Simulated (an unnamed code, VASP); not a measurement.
## Cross-check of HgSe between VASP and the unnamed code

Wanted: the spread between two codes on one cell, functional and k mesh. The cell is taken from a series of runs on this material, whose earlier steps may have relaxed, scaled, displaced or heated it; both programs get it as it stands.

Main program and level: unnamed code; plane waves, with VASP 6.6.1 beside it; PBEsol.

## Step 1: Starting point

Symmetry: F-43m, No. 216, cubic system. The conventional cell has a = 6.134 Å, b = 6.134 Å, c = 6.134 Å, α = 90.00°, β = 90.00°, γ = 90.00°. Nearest to Hg lie 4 Se at 2.66 Å. Se has 4 Hg at 2.66 Å nearest. Farther neighbours and most contacts between anions are not listed.

Structure file:

```cif
data_structure
_symmetry_space_group_name_H-M 'P 1'
_symmetry_Int_Tables_number 1
_cell_length_a 4.3373
_cell_length_b 4.3373
_cell_length_c 4.3373
_cell_angle_alpha 60.000
_cell_angle_beta 60.000
_cell_angle_gamma 60.000
_cell_volume 57.69
loop_
_atom_site_label
_atom_site_type_symbol
_atom_site_fract_x
_atom_site_fract_y
_atom_site_fract_z
_atom_site_occupancy
Hg1 Hg 0.00000 0.00000 0.00000 1
Se2 Se 0.25000 0.25000 0.25000 1
```

## Step 2: unnamed code: relaxation of cell and atoms, PBEsol

The unnamed code runs on its PAW soft_1 files.

The relaxed volume is the usual yardstick between codes: in a stiff, nearly cubic crystal its relative difference is about their pressure difference at one cell divided by the bulk modulus.

Contents of input.yaml:

```yaml
crystal:
  lattice:
    - [0.0, 3.0669128388, 3.0669128388]
    - [3.0669128388, 0.0, 3.0669128388]
    - [3.0669128388, 3.0669128388, 0.0]
  atoms:
    - { symbol: Hg, position: [0.0, 0.0, 0.0] }
    - { symbol: Se, position: [0.25, 0.25, 0.25] }
kpoints:
  mp_grid: { grid: [12, 12, 12] }
hamiltonian:
  xc: pbesol
  pseudopotentials: { kind: paw, paw: { folder: soft_1 }, xc_functional: pbe }
scf:
  occupations: { method: methfessel_paxton, width: 0.2 }
  lower_state_search: "off"
output:
  forces: true
  stress: true
  eigenvalues: true
relax:
  adjacent_minimum: "off"
  f_tol: 0.001
  max_steps: 60
  cell: { stress_tol: 0.01 }
```

The run is started by

```bash
$ dft run input.yaml --threads 8 --pin off --max-ram 16384MiB --backend cpu --events-out ev --progress --plain --runs-dir out
```

Numbers of over 12 decimals in the logs are rounded to 6 here.

Log:

```text
Engine: dft, aarch64-unknown-linux-gnu
Pseudopotentials: kind: paw
Pseudopotential: Hg, paw, valence charge 20, recommended cutoff 420 eV (normal), soft_1/Hg.paw
Pseudopotential: Se, paw, valence charge 16, recommended cutoff 420 eV (normal), soft_1/Se.paw
Functional definition: PBEsol
  exchange = pbesol_x
  correlation = pbesol_c
Crystal: 2 atoms, lattice volume = 57.694 Å³
Basis set: ecut = 420 eV, 1139 PW (Γ), exchange–correlation on 60×60×60 points (8 copies of the dense FFT grid, shifted against one another)
Bands: 22, of which v1, the nominal top of the filled ones, is band 18 counted from 1 (17 counted from 0)
Symmetry: 24 space group operations
Space group: F-43m (ITA 216), of the structure as read, at distance tolerance 3.9e-5 Å
k-points: 72 of 1728 (time reversal used)
Non-local potential: Hg, projectors of the file, l = 0: 3, l = 1: 2, l = 2: 2, l = 3: 1
Non-local potential: Se, projectors of the file, l = 0: 2, l = 1: 2, l = 2: 3, l = 3: 1
PAW form: soft (Blöchl's): semilocal exchange-correlation on the pseudo side does not see the compensation charge
PAW frozen core: Hg, regenerated for the run's functional, and the local potential with it (the file was generated under x = pbe(κ = 0.804, μ = 0.219515), c = pbe(β = 0.066725))
PAW frozen core: Se, regenerated for the run's functional, and the local potential with it (the file was generated under x = pbe(κ = 0.804, μ = 0.219515), c = pbe(β = 0.066725))
PAW one-centre angular grid: Hg, 590 points (default); XC on 64 Gauss nodes
PAW one-centre angular grid: Se, 590 points (default); XC on 64 Gauss nodes
Initial density: superposition of atomic densities (chi_scale 0.1, normalization cell, long waves kept (reshape's long-wave potential 0.00 eV rms))
Initial wavefunctions: pseudopotential atomic-orbital guess
Functional: x = pbesol(κ = 0.804, μ = 0.123457), c = pbesol(β = 0.046)
SCF iter   1: F=—  HF=-19094.759715 eV  |F-HF|=—  |Δ(HF+E_count)|=         —  Δρ=3.00e-2  dr2=4.35e-1  ethr=3.10e-3  ⟨swp⟩=5.0  Hψ=6508  notcnv=0
preconditioner: auto → none  [insulator: Δε(μ)=0.298 eV  Ē_g=11.303 eV  σ=0.200 eV  W_gap=0.74  n_scr=14 (ndim 8)  ℏωp=20.7 eV  f_vac=0.185  D(μ)=0.06/eV (n_scr^D=0)  ε∞_Penn≈4.4]
SCF iter   2: F=—  HF=-19094.621996 eV  |F-HF|=—  |Δ(HF+E_count)|=   1.38e-1  S|Δr|=    0.00e0  Δρ=1.38e-2  dr2=8.97e-2  ethr=1.21e-3  ⟨swp⟩=2.0  Hψ=3097  notcnv=0
SCF iter   3: F=—  HF=-19094.599611 eV  |F-HF|=—  |Δ(HF+E_count)|=   2.24e-2  S|Δr|=    0.00e0  Δρ=6.35e-3  dr2=1.21e-2  ethr=2.49e-4  ⟨swp⟩=2.6  Hψ=3013  notcnv=0
SCF iter   4: F=—  HF=-19094.597269 eV  |F-HF|=—  |Δ(HF+E_count)|=   2.34e-3  S|Δr|=    0.00e0  Δρ=2.64e-3  dr2=2.31e-3  ethr=3.36e-5  ⟨swp⟩=2.5  Hψ=2698  notcnv=0
SCF iter   5: F=—  HF=-19094.596769 eV  |F-HF|=—  |Δ(HF+E_count)|=   5.01e-4  S|Δr|=    0.00e0  Δρ=5.51e-4  dr2=7.38e-5  ethr=6.42e-6  ⟨swp⟩=2.0  Hψ=2233  notcnv=0
SCF iter   6: F=—  HF=-19094.596779 eV  |F-HF|=—  |Δ(HF+E_count)|=   1.06e-5  S|Δr|=    0.00e0  Δρ=7.49e-5  dr2=1.40e-6  ethr=2.05e-7  ⟨swp⟩=2.4  Hψ=2804  notcnv=0
SCF iter   7: F=-19094.596780 eV  HF=-19094.596780 eV  |F-HF|=2.03e-9  |Δ(HF+E_count)|=   4.95e-7  S|Δr|=    0.00e0  Δρ=5.93e-6  dr2=1.08e-8  ethr=2.78e-10  ⟨swp⟩=3.7  Hψ=7877  notcnv=0
SCF 1 converged in 7 iterations: F = -19094.596780 eV  dr2 = 1.08e-8
  greatest PAW one-centre occupation: 1.000 electrons in one spin orbital (limit 2), on the Hg atom at site 0 (counted from 0), in its partial waves of l = 0
relax step   1: F+E_penalty+E_count = -19094.59677963 eV  Δ(F+E_penalty+E_count) = +0.000e0 eV  max|allowed force component| = 5.320e-17 eV/Å  Δτ_max = 0.0000 Å  P = -0.030 GPa  Ω = 57.694 Å³  (7 SCF iters, dr2 threshold 1.00e-7 eV, accepted)
[...]
relax step   2: F+E_penalty+E_count = -19094.59679021 eV  Δ(F+E_penalty+E_count) = -1.058e-5 eV  max|allowed force component| = 1.851e-17 eV/Å  Δτ_max = 0.0000 Å  P = +0.011 GPa  Ω = 57.649 Å³  energy of the carried Pulay correction = +7.805e-6 eV  (4 SCF iters, dr2 threshold 2.25e-9 eV, accepted)
[...]
relax step   3: F+E_penalty+E_count = -19094.59678855 eV  Δ(F+E_penalty+E_count) = +1.657e-6 eV  max|allowed force component| = 1.708e-17 eV/Å  Δτ_max = 0.0000 Å  P = -0.000 GPa  Ω = 57.661 Å³  energy of the carried Pulay correction = +5.742e-6 eV  (4 SCF iters, dr2 threshold 2.91e-10 eV, accepted)
[...]
relax step   4: F+E_penalty+E_count = -19094.59678110 eV  Δ(F+E_penalty+E_count) = +7.446e-6 eV  max|allowed force component| = 1.243e-17 eV/Å  Δτ_max = 0.0000 Å  P = -0.000 GPa  Ω = 57.661 Å³  stress off target by 1.51e-7 GPa  SCF on the basis re-selected at this cell (its energy is not comparable with the rows above)  (4 SCF iters)
basis re-selected at this cell: Δ(F+E_penalty+E_count) = +7.446e-6 eV, ΔP = +0.000 GPa vs the last step (what re-selecting the basis moved, of the pressure what is left beyond the Pulay correction that the steps carried, after the strain that the cell walked since its last selection, with what the two solves' SCF thresholds leave and, on support functions, any second-order correction that the steps lacked; it is no m [...]
SCF converged after 4 iterations
Stability not checked: this state was not tested for a lower state beside it, because cold or Methfessel-Paxton smearing, or corrected tetrahedra, fill the levels in a way that the test cannot read (fill_not_monotonic; see scf.lower_state_search)
Free energy (F): -19094.596781 eV
Harris-Foulkes:  -19094.596781 eV  (|F-HF|=3.64e-12)
Internal energy: -19094.597558 eV  (E = F + TS)
E sigma→0 (E₀):  -19094.596975 eV
Entropy (-TS):   0.000777 eV (0.388 meV/atom)
Fermi energy:    8.181991 eV
Step filling:    the computed levels leave a gap of 0.0000 eV = 0.0 smearing widths at the electron count; against every level under it full and every level over it empty, smearing changes F+E_penalty+E_count by +0.258 meV and its σ→0 estimate by +0.064 meV
--- Per-component energies (eV) ---
  E_band       = -894.375397
  E_kinetic    = 685.060420
  E_local      = -6050.275888  (includes V_loc(G=0)·N_el)
  E_nonlocal   = -265.737319
  E_hartree    = 2860.555261
  E_xc         = -292.542638
  E_vxc        = -338.091370  (∫ρ·V_xc dr)
  E_paw        = -11899.382739  (= ΣΔE_a)
  E_vpaw       = -646.441791  (= ΣTr[D̂ρ^β])
  E_aug_tail   = 0.000021  (compensation charges beyond the density's cutoff)
  E_ewald      = -4133.611837
  E_core_change = 1.337162  (= ΣΔE_core)
  E_smearing   = 0.000777  (= −TS)
  E_closure    = 0.000000  (closes the sum)
  Σ components = -19094.596781   (vs F -19094.596781, Δ=0.00e0)
--- Forces (eV/Å), atoms counted from 1 ---
  atom   1  Hg     0.00000000    -0.00000000    -0.00000000
  atom   2  Se    -0.00000000    -0.00000000     0.00000000
  max |Σ_I F_I| component: 1.21e-17 eV/Å
--- Stress (GPa, compression-positive) ---
       -0.000000      -0.000000       0.000000
       -0.000000      -0.000000       0.000000
        0.000000       0.000000      -0.000000
  P = ⅓ Tr σ = -0.0000 GPa (-0.000 kbar)
--- Band table (eV; the first three rows and the last of 72) ---
  k-point 0: bands = [... 14 lower, 1.8253, 7.0702, 8.1335, 8.1335, 8.1335, 13.5955, 13.5955, 13.5955]
  k-point 1: bands = [... 14 lower, 1.8240, 6.6258, 8.0627, 8.0627, 8.4573, 13.3659, 13.6953, 13.6953]
  k-point 2: bands = [... 14 lower, 1.8228, 5.8083, 7.8776, 7.8776, 8.8863, 13.1594, 13.9373, 13.9373]
  k-point 71: bands = [... 14 lower, 2.4013, 2.9405, 5.4893, 5.7853, 11.6455, 13.1813, 14.1063, 15.4808]
--- Relaxed structure (3 steps of the walk, 3 accepted, 1 SCFs on fresh bases) ---
  F+E_penalty+E_count = -19094.59678110 eV   max|allowed force component| = 1.243e-17 eV/Å   (the final SCF, on the basis selected at the relaxed cell)
  cell:  # Å, volume = 57.6608 Å³
    - [0, 3.066316, 3.066316]
    - [3.066316, 0, 3.066316]
    - [3.066316, 3.066316, 0]
  atoms:
    - { symbol: Hg, position: [0, 0, 0] }
    - { symbol: Se, position: [0.25, 0.25, 0.25] }
```

Run time: 5.3 s. Hardware: 8 threads of Arm Neoverse V1, shared host; peak memory 0.52 GiB.

## Step 3: VASP: relaxation of cell and atoms, PBEsol

The same cell, functional, mesh and smearing now go to VASP, with its own data sets.

Lines of VASP's logs that name or quote its potential files are left out.

Contents of INCAR:

```
SYSTEM = HgSe
  PREC = Accurate
  ENCUT = 600
  EDIFF = 1E-6
  ISMEAR = 1
  SIGMA = 0.2
  LREAL = .FALSE.
  LASPH = .TRUE.
  NELM = 80
  ALGO = Normal
  ISIF = 3
  LWAVE = .FALSE.
  LCHARG = .FALSE.
  GGA = PS
  IBRION = 2
  NSW = 80
  EDIFFG = -0.001
```

Contents of POSCAR:

```
HgSe
1.0
    0.0000000000      3.0669128388      3.0669128388
    3.0669128388      0.0000000000      3.0669128388
    3.0669128388      3.0669128388      0.0000000000
Hg Se
1 1
Direct
    0.0000000000      0.0000000000      0.0000000000
    0.2500000000      0.2500000000      0.2500000000
```

Contents of KPOINTS:

```
regular mesh
0
G
  12 12 12
  0 0 0
```

PAW data sets: Hg and Se (PBE family, release 64).

The run is started by

```bash
$ mpirun -np 1 vasp_std > vasp.out
```

Log:

```text
[banner, memory and clock lines left out]
POSCAR found type information on POSCAR HgSe
 POSCAR found :  2 types and       2 ions
|                                                                             |
|                                                                             |
|     You enforced a specific xc type in the INCAR file but a different       |
|     [... a line on the potential file left out ...]
|     I HOPE YOU KNOW WHAT YOU ARE DOING!                                     |
|                                                                             |

 LDA part: xc-table for (Slater+PW92), standard interpolation
 POSCAR, INCAR and KPOINTS ok, starting setup
 FFT: planning ... GRIDC
 FFT: planning ... GRID_SOFT
 FFT: planning ... GRID
 WAVECAR not read
 entering main loop
N       E                     dE             d eps       ncg     rms          rms(c)
DAV:   1     0.123427549508E+03    0.12343E+03   -0.93140E+03  1880   0.138E+03
DAV:   2     0.332553785526E+00   -0.12309E+03   -0.11669E+03  2017   0.294E+02
DAV:   3    -0.508973700585E+01   -0.54223E+01   -0.53908E+01  2282   0.633E+01
DAV:   4    -0.512160626478E+01   -0.31869E-01   -0.31856E-01  2027   0.496E+00
DAV:   5    -0.512177555196E+01   -0.16929E-03   -0.16928E-03  2237   0.345E-01    0.740E+00
DAV:   6    -0.482471883870E+01    0.29706E+00   -0.63654E-01  2505   0.126E+01    0.584E+00
DAV:   7    -0.481286632908E+01    0.11853E-01   -0.13114E-01  1992   0.304E+00    0.268E+00
DAV:   8    -0.481047036862E+01    0.23960E-02   -0.17079E-02  1977   0.192E+00    0.204E-01
DAV:   9    -0.481013346755E+01    0.33690E-03   -0.22698E-03  2192   0.776E-01    0.658E-02
DAV:  10    -0.481012419611E+01    0.92714E-05   -0.16956E-04  1957   0.168E-01    0.308E-02
DAV:  11    -0.481013021751E+01   -0.60214E-05   -0.45614E-05  2017   0.880E-02    0.204E-02
DAV:  12    -0.481012896070E+01    0.12568E-05   -0.72164E-06  2042   0.378E-02    0.704E-03
DAV:  13    -0.481012896964E+01   -0.89346E-08   -0.61765E-07   986   0.630E-03
   1 F= -.48101290E+01 E0= -.48103857E+01  d E =-.481013E+01
[...]
2 F= -.48103985E+01 E0= -.48106639E+01  d E =-.269514E-03
[...]
3 F= -.48104352E+01 E0= -.48106983E+01  d E =-.306208E-03
       N       E                     dE             d eps       ncg     rms          rms(c)
DAV:   1    -0.481047136337E+01   -0.35921E-04   -0.74021E-04  1952   0.346E-01    0.459E-02
DAV:   2    -0.481043783629E+01    0.33527E-04   -0.83354E-05  1967   0.143E-01    0.166E-02
DAV:   3    -0.481043413931E+01    0.36970E-05   -0.10674E-05  1902   0.347E-02    0.161E-02
DAV:   4    -0.481043332500E+01    0.81431E-06   -0.84427E-07   951   0.949E-03
   4 F= -.48104333E+01 E0= -.48106970E+01  d E =-.304355E-03
[... lines that VASP prints between these steps are left out, but for these:]
 ZBRENT: interpolating
 reached required accuracy - stopping structural energy minimisation
```

Hardware: 1 MPI rank of an x86-64 processor (model not recorded), shared host.

Parts of OUTCAR (step 3):

```text
 ion  position               nearest neighbor table
   1  0.000  0.000  0.000-   2 2.66   2 2.66   2 2.66   2 2.66
   2  0.250  0.250  0.250-   1 2.66   1 2.66   1 2.66   1 2.66

----------------------------------------------------------------------------------------

  volume of cell :      57.6945

  direct lattice vectors                    reciprocal lattice vectors
     0.000000000  3.066912839  3.066912839    -0.163030391  0.163030391  0.163030391
     3.066912839  0.000000000  3.066912839     0.163030391 -0.163030391  0.163030391
     3.066912839  3.066912839  0.000000000     0.163030391  0.163030391 -0.163030391

 Following reciprocal coordinates:
            Coordinates               Weight
  0.000000  0.000000  0.000000      1.000000
  0.083333  0.000000  0.000000      8.000000
  0.166667  0.000000  0.000000      8.000000
  0.250000  0.000000  0.000000      8.000000
  0.333333  0.000000  0.000000      8.000000
  0.416667  0.000000  0.000000      8.000000
  0.500000  0.000000  0.000000      4.000000
  0.083333  0.083333  0.000000      6.000000
  0.166667  0.083333  0.000000     24.000000
  0.250000  0.083333  0.000000     24.000000
  0.333333  0.083333  0.000000     24.000000
  0.416667  0.083333  0.000000     24.000000
  0.500000  0.083333  0.000000     24.000000
 -0.416667  0.083333  0.000000     24.000000
 -0.333333  0.083333  0.000000     24.000000
 -0.250000  0.083333  0.000000     24.000000
 -0.166667  0.083333  0.000000     24.000000
 -0.083333  0.083333  0.000000     12.000000
  0.166667  0.166667  0.000000      6.000000
  0.250000  0.166667  0.000000     24.000000
  0.333333  0.166667  0.000000     24.000000
  0.416667  0.166667  0.000000     24.000000
  0.500000  0.166667  0.000000     24.000000
 -0.416667  0.166667  0.000000     24.000000
 [... further k-points ...]
   k-points           NKPTS =     72   k-points in BZ     NKDIM =     72   number of bands    NBANDS=     13
   number of dos      NEDOS =    301   number of ions     NIONS =      2
[...]
2      -5.6133      2.00000
      3      -5.5695      2.00000
      4      -5.5370      2.00000
      5      -4.9987      2.00000
      6      -4.9565      2.00000
      7      -1.6655      2.00000
      8       0.6637      2.00001
      9       0.7141      2.00005
     10       2.6081     -0.00000
     11       6.0846      0.00000
     12       7.3668      0.00000
     13       7.5633      0.00000

 k-point    11 :       0.3333    0.0833    0.0000
  band No.  band energies     occupation
      1     -11.6471      2.00000
      2      -5.5623      2.00000
      3      -5.5283      2.00000
      4      -5.3775      2.00000
      5      -4.9832      2.00000
      6      -4.9443      2.00000
      7      -2.5263      2.00000
      8       0.4452      2.00000
      9       0.4490      2.00000
     10       2.7376     -0.00000
     11       6.5580      0.00000
     12       7.4530      0.00000
     13       7.7205      0.00000

 k-point    12 :       0.4167    0.0833    0.0000
  band No.  band energies     occupation
      1     -11.5517      2.00000
      2      -5.5281      2.00000
      3      -5.5027      2.00000
      4      -5.1160      2.00000
      5      -4.9350      2.00000
      6      -4.9324      2.00000
      7      -3.3322      2.00000
      8       0.2064      2.00000
      9       0.3152      2.00000
     10       2.7482     -0.00000
     11       7.0246      0.00000
     12       7.7089      0.00000
     13       7.7313      0.00000

 k-point    13 :       0.5000    0.0833    0.0000
  band No.  band energies     occupation
      1     -11.5017      2.00000
      2      -5.5112      2.00000
      3      -5.4947      2.00000
      4      -4.9684      2.00000
      5      -4.9320      2.00000
      6      -4.7104      2.00000
      7      -3.9342      2.00000
      8       0.0470      2.00000
      9       0.2921      2.00000
     10       2.7317     -0.00000
     11       7.1482      0.00000
     12       7.6750      0.00000
     13       8.1347      0.00000

 [... further k-points ...]

------------------------ aborting loop because EDIFF is reached ----------------------------------------

  FORCE on cell =-STRESS in cart. coord.  units (eV):
  Direction    XX          YY          ZZ          XY          YZ          ZX
  --------------------------------------------------------------------------------------
  augment    31.89062    31.89062    31.89062    -0.00001    -0.00001    -0.00001
  -------------------------------------------------------------------------------------
  Total       -0.0017841     -0.0017841     -0.0017841      0.0000000     -0.0000000     -0.0000000
  in kB       -0.0492411     -0.0492411     -0.0492411      0.0000000     -0.0000000     -0.0000000
  external PRESSURE =      -0.0492411 kB  Pullay stress =       0.0000000 kB

 VOLUME and BASIS-vectors are now :
 -----------------------------------------------------------------------------
  energy-cutoff  :      600.00
  volume of cell :       58.05
      direct lattice vectors                 reciprocal lattice vectors
     0.000000000  3.073226255  3.073226255    -0.162695473  0.162695473  0.162695473
     3.073226255 -0.000000000  3.073226255     0.162695473 -0.162695473  0.162695473
     3.073226255  3.073226255 -0.000000000     0.162695473  0.162695473 -0.162695473

 POSITION                                       TOTAL-FORCE (eV/Angst)
 -----------------------------------------------------------------------------------
      0.00000      3.07323      3.07323         0.000000      0.000000      0.000000
      1.53661      1.53661      1.53661        -0.000000     -0.000000     -0.000000
 -----------------------------------------------------------------------------------
    total drift:                                0.000000      0.000000      0.000000

  FREE ENERGIE OF THE ION-ELECTRON SYSTEM (eV)
  ---------------------------------------------------
  free  energy   TOTEN  =        -4.8104333250 eV

  energy  without entropy=       -4.8112242657  energy(sigma->0) =       -4.81069697

 reached required accuracy - stopping structural energy minimisation

[... 11 further parts left out ...]
```

## Step 4: Comparison

Known differences besides the potentials themselves: the data sets hold 36 valence electrons in the unnamed code (on its PAW soft_1 files) and 18 in VASP; the cutoff is 420 eV in the unnamed code and 600 eV in VASP; the unnamed code makes its cores anew for this functional, VASP keeps those of its PBE data sets; the unnamed code adds a Pulay correction to the stress that steers its cell, VASP none. Total energies have different zeros and are not compared.

Both answers:

| quantity | unnamed code | VASP | difference |
| --- | --- | --- | --- |
| volume (Å³) | 57.66 | 58.05 | -0.67 % |
| edge a after relaxation, in the typed setting (Å) | 4.336 | 4.346 | -0.23 % |

## Step 5: Summary of results

| Item | Value |
| --- | --- |
| difference in volume (relaxation of cell and atoms, PBEsol) | -0.67 % |

**Reading.** The difference in volume is -0.67 % (relaxation of cell and atoms, PBEsol), within the 1.2 % picked in this series as the mark of a large difference, as far as the stopping tolerances let one tell. The data sets hold unlike numbers of valence electrons (36 in the unnamed code and 18 in VASP), so part of the differences may come from the potentials. Such differences can come from data sets, numerical settings and the points named under the comparisons, not from the functional's error against experiment.

[Lines on the potential files, build, host, timing and source positions are cut from VASP's logs without a mark.]

[Logs are printed without paths, hosts, clocks, repeated set-up lines and the standing remarks that a program may print on its own settings, such as how far it seeks lower states.]

[Hosts, paths, dates, database ids (printed as entryN), source tags and the programs' standing remarks are cut or masked in the printed files.]

[VASP runs that did not converge can be left out without a line of their own.]
